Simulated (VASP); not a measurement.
# TePd (P1) in VASP: notebook, part 2 of 2

VASP 6.6.1.

### 4 Single point, PBEsol

Contents of INCAR:

```
SYSTEM = TePd
ALGO = Normal
EDIFF = 1E-6
ENCUT = 500
GGA = PS
GGA_COMPAT = .False.
ISIF = 2
ISMEAR = -1
LASPH = .True.
LCHARG = .False.
LREAL = .False.
LWAVE = .False.
NBANDS = 24
NELM = 120
PREC = Accurate
SIGMA = 0.02
```

Contents of KPOINTS:

```
k-points
0
Gamma
  3 3 2
  0 0 0
```

Contents of POSCAR:

```
TePd
1.0
    4.1521000000      0.0000000000      0.0000000000
   -2.0760500000      3.5958240000      0.0000000000
    0.0000000000      0.0000000000      5.6719000000
Te Pd
2 2
Direct
    0.3763718127      0.7076295519      0.2632360123
    0.6662536806      0.3099368015      0.7498992369
   -0.0065662224     -0.0364846163     -0.0096599613
    0.0299530212      0.0390880669      0.4977278015
```

Potentials or basis: VASP PAW PBE potentials, release 64 (Te, Pd).

Command:

```sh
$ cat potpaw_PBE.64/Te/POTCAR potpaw_PBE.64/Pd/POTCAR > POTCAR
$ mpirun -np 1 vasp_std > vasp.out
```

OUTCAR:

```text
SYSTEM = TePd
   EDIFF = 1E-6
   ENCUT = 500
   GGA = PS
   ISIF = 2
   ISMEAR = -1
   LASPH = .True.
   LREAL = .False.
   NELM = 120
   PREC = Accurate

 ion  position               nearest neighbor table
   1  0.376  0.708  0.263-   4 2.70   3 2.71   4 2.75   4 2.78   3 2.78   3 3.09   2 3.51   2 3.63

   2  0.666  0.310  0.750-   4 2.70   4 2.71   3 2.72   3 2.78   3 2.78   4 2.99   1 3.51   1 3.63

   3  0.993  0.964  0.990-   1 2.71   2 2.72   2 2.78   2 2.78   1 2.78   4 2.81   4 2.89   1 3.09

   4  0.030  0.039  0.498-   2 2.70   1 2.70   2 2.71   1 2.75   1 2.78   3 2.81   3 2.89   2 2.99

  LATTYP: Found a hexagonal cell.
 ALAT       =     4.1521000000
 C/A-ratio  =     1.3660316466

  Lattice vectors:

 A1 = (   4.1521000000,   0.0000000000,   0.0000000000)
 A2 = (  -2.0760500000,   3.5958240000,   0.0000000000)
 A3 = (   0.0000000000,   0.0000000000,   5.6719000000)

Analysis of symmetry for initial positions (statically):
=====================================================================
 Subroutine PRICEL returns:
 Original cell was already a primitive cell.

 Routine SETGRP: Setting up the symmetry group for a
 hexagonal supercell.

 Subroutine GETGRP returns: Found  1 space group operations
 (whereof  1 operations were pure point group operations)
 out of a pool of 24 trial point group operations.

The static configuration has the point symmetry C_1 .

Analysis of symmetry for dynamics (positions and initial velocities):
=====================================================================
 Subroutine PRICEL returns:
 Original cell was already a primitive cell.

 Routine SETGRP: Setting up the symmetry group for a
 hexagonal supercell.

 Subroutine GETGRP returns: Found  1 space group operations
 (whereof  1 operations were pure point group operations)
 out of a pool of 24 trial point group operations.

[... 105 lines left out ...]
   EFERMI_NEDOS =   21; number of points for ismear=-14 and -15
   IALGO  =     38    algorithm
   IMIX   =      4    mixing-type and parameters
     AMIX     =   0.40;   BMIX     =  1.00
     AMIX_MAG =   1.60;   BMIX_MAG =  1.00
  volume/ion in A,a.u.               =      21.17       142.87
  Fermi-wavevector in a.u.,A,eV,Ry     =   1.183568  2.236619 19.059494  1.400833
  Thomas-Fermi vector in A             =   2.319800
   LORBIT       =      0    0 simple, 1 ext, 2 COOP (PROOUT), +10 PAW based schemes
   GGA     = PS    functional components
   LHFCALC =     F    Hartree Fock is set to
   AEXX    =    0.0000 exact exchange contribution
   IVDW    =     0    specifies the selected vdW correction
   LEPSILON=     F    determine dielectric tensor
   LRPA    =     F    only Hartree local field effects (RPA)
 non-spin polarized calculation
  energy-cutoff  :      500.00
  volume of cell :       84.68
 maximum number of plane-waves:      2166
 NGX is ok and might be reduce to    30
   NGX = 15   NGY = 15   NGZ = 21

 number of electron      32.0000001 magnetization

 Free energy of the ion-electron system (eV)
  ---------------------------------------------------
  ext. energy  EPLUGINS =         0.00000000
  ---------------------------------------------------
  free energy    TOTEN  =       -20.16709567 eV

  energy without entropy =      -20.16199559  energy(sigma->0) =      -20.16454563

 E-fermi :   9.0367     XC(G=0): -11.2778

 val. band max:        8.9083163467   @ k =   0.0000   0.0000   0.0000
 cond. band min:       9.0454089929   @ k =   0.3333  -0.0000   0.5000
 fundamental gap:      0.1370926462
 Fermi energy:         9.0367105702

 k-point     1 :       0.0000    0.0000    0.0000
  band No.  band energies     occupation
      1      -4.4777      2.00000
      2      -2.0663      2.00000
      3       2.4454      2.00000
      4       3.4550      2.00000
      5       3.7306      2.00000
      6       4.5572      2.00000
[... 259 lines left out ...]
     23      16.9084      0.00000
     24      17.0345      0.00000

------------------------ aborting loop because EDIFF is reached ----------------------------------------

  FORCE on cell =-STRESS in cart. coord.  units (eV):
  Direction    XX          YY          ZZ          XY          YZ          ZX
  --------------------------------------------------------------------------------------
  -------------------------------------------------------------------------------------
  Total        0.1930699      1.7609814     -0.9618739     -0.0199111      0.1341838      0.1701319
  in kB        3.6528371     33.3173572    -18.1984297     -0.3767142      2.5387257      3.2188553
  external PRESSURE =       6.2572549 kB  Pullay stress =       0.0000000 kB

 VOLUME and BASIS-vectors are now :
 -----------------------------------------------------------------------------
  energy-cutoff  :      500.00
  volume of cell :       84.68
      direct lattice vectors                 reciprocal lattice vectors
     4.152100000  0.000000000  0.000000000     0.240841984  0.139050187  0.000000000
    -2.076050000  3.595824000  0.000000000     0.000000000  0.278100374  0.000000000
     0.000000000  0.000000000  5.671900000     0.000000000  0.000000000  0.176307763

 POSITION                                       TOTAL-FORCE (eV/Angst)
 -----------------------------------------------------------------------------------
      0.09366      2.54451      1.49305        -0.065519      0.078838      0.161918
      2.12291      1.11448      4.25335         0.001982      0.055243     -0.203345
      2.12453      3.46463      5.61711        -0.015038      0.213310      0.165384
      0.04322      0.14055      2.82306         0.078575     -0.347391     -0.123957
 -----------------------------------------------------------------------------------
    total drift:                               -0.000059      0.000016     -0.000079

  FREE ENERGIE OF THE ION-ELECTRON SYSTEM (eV)
  ---------------------------------------------------
  free  energy   TOTEN  =       -20.1670956681 eV

  energy  without entropy=      -20.1619955928  energy(sigma->0) =      -20.16454563
```

OSZICAR:

```text
N       E                     dE             d eps       ncg     rms          rms(c)
DAV:   1     0.161024149333E+03    0.16102E+03   -0.13564E+04   480   0.114E+03
DAV:   2    -0.143862033000E+02   -0.17541E+03   -0.16536E+03   568   0.237E+02
DAV:   3    -0.204173385825E+02   -0.60311E+01   -0.59737E+01   592   0.446E+01
DAV:   4    -0.204969924672E+02   -0.79654E-01   -0.79641E-01   608   0.528E+00
DAV:   5    -0.204988148252E+02   -0.18224E-02   -0.18223E-02   600   0.777E-01    0.163E+01
DAV:   6    -0.202612916149E+02    0.23752E+00   -0.77189E-01   600   0.837E+00    0.950E+00
DAV:   7    -0.202566825841E+02    0.46090E-02   -0.38647E-01   544   0.871E+00    0.392E+00
DAV:   8    -0.201931679708E+02    0.63515E-01   -0.30101E-01   528   0.891E+00    0.172E+00
DAV:   9    -0.201682539335E+02    0.24914E-01   -0.75384E-02   544   0.372E+00    0.773E-01
DAV:  10    -0.201677664427E+02    0.48749E-03   -0.39281E-03   584   0.422E-01    0.424E-01
DAV:  11    -0.201671254513E+02    0.64099E-03   -0.26721E-03   544   0.397E-01    0.139E-01
DAV:  12    -0.201670974472E+02    0.28004E-04   -0.94967E-05   576   0.967E-02    0.750E-02
DAV:  13    -0.201670963491E+02    0.10981E-05   -0.10792E-05   576   0.195E-02    0.259E-02
DAV:  14    -0.201670956681E+02    0.68104E-06   -0.11962E-06   400   0.865E-03
   1 F= -.20167096E+02 E0= -.20164546E+02  d E =-.510008E-02
```

Run time: 14 s. Hardware: 1 thread of AMD EPYC 9R45 (Zen 5), shared host; peak memory 0.16 GiB.

What came out:

```yaml
Free_energy: -20.1671 eV
Pressure: 0.6 GPa
Largest_force: 0.377 eV/Å
Band_gap_on_the_k_mesh: zero (bands 16 and 17 overlap by 1.28 eV)
```

Forces on the atoms (eV/Å):
```
Te  -0.066  0.079  0.162
Te   0.002  0.055 -0.203
Pd  -0.015  0.213  0.165
Pd   0.079 -0.347 -0.124
```

Caveat: the k points lie up to 0.58 Å⁻¹ apart, too coarse for converged energies and pressures of a metal; the PAW data sets were made with another functional, which shifts forces and pressure a little; spin-orbit coupling is left out, which moves the levels of the heavy elements.

### 5 Single point, PBEsol

INCAR is that of step 4.

KPOINTS is that of step 4.

Contents of POSCAR:

```
TePd
1.0
    4.1521000000      0.0000000000      0.0000000000
   -2.0760500000      3.5958240000      0.0000000000
    0.0000000000      0.0000000000      5.6719000000
Te Pd
2 2
Direct
    0.3765608478      0.7084193079      0.2600840572
    0.6684592053      0.3128244959      0.7457114641
   -0.0033220015     -0.0301968903     -0.0059272511
    0.0243138892      0.0291229462      0.5013350121
```

Command:

```sh
$ cat potpaw_PBE.64/Te/POTCAR potpaw_PBE.64/Pd/POTCAR > POTCAR
$ mpirun -np 1 vasp_std > vasp.out
```

It took 12 s on 1 thread of AMD EPYC 9R45 (Zen 5), shared host; peak memory 0.16 GiB.

The run converged. Its results:

- Free energy: -20.1832 eV
- Pressure: 0.5 GPa
- Largest force: 0.361 eV/Å
- Band gap on the k mesh: zero (bands 16 and 17 overlap by 1.28 eV)

Forces on the atoms (eV/Å):
```
Te  -0.076  0.014  0.242
Te  -0.015  0.107 -0.125
Pd  -0.006  0.171  0.073
Pd   0.097 -0.292 -0.190
```

Stress tensor (GPa, compression positive):
```
 0.56 -0.06  0.28
-0.06  2.62  0.34
 0.28  0.34 -1.73
```

Levels at points of the mesh, in eV from the Fermi level:
```csv
k point,band 13,band 14,band 15,band 16,band 17,band 18,band 19,band 20
"(0.00, 0.00, 0.00)",-1.24,-0.74,-0.20,0.44,1.58,2.07,2.41,3.30
"(0.00, 0.00, 0.50)",-1.87,-1.71,0.76,0.81,0.91,0.98,4.38,4.51
```

Caveat: the k points lie up to 0.58 Å⁻¹ apart, too coarse for converged energies and pressures of a metal; the PAW data sets were made with another functional, which shifts forces and pressure a little; spin-orbit coupling is left out, which moves the levels of the heavy elements.

### 6 Overview

```csv
cell,gap on the mesh (eV),pressure (GPa),largest force (eV/Å)
"as given, atomic positions A",none,1.0,0.37
"as given, atomic positions B",none,0.8,0.37
"as given, atomic positions C",none,0.6,0.38
"as given, atomic positions D",none,0.5,0.36
```

Alike in all rows: task single point; level PBEsol; potentials or basis VASP PAW PBE potentials, release 64 (Te, Pd); no spin polarisation; k mesh 3 × 3 × 2; cutoff (eV) 500; smearing fermi-dirac 0.02 eV.

Caveats: all runs use coarse meshes; the PAW data sets were made with another functional, which shifts forces and pressure a little; spin-orbit coupling is left out, which moves the levels of the heavy elements.

Absolute energies hang on the potentials; compare differences alone.
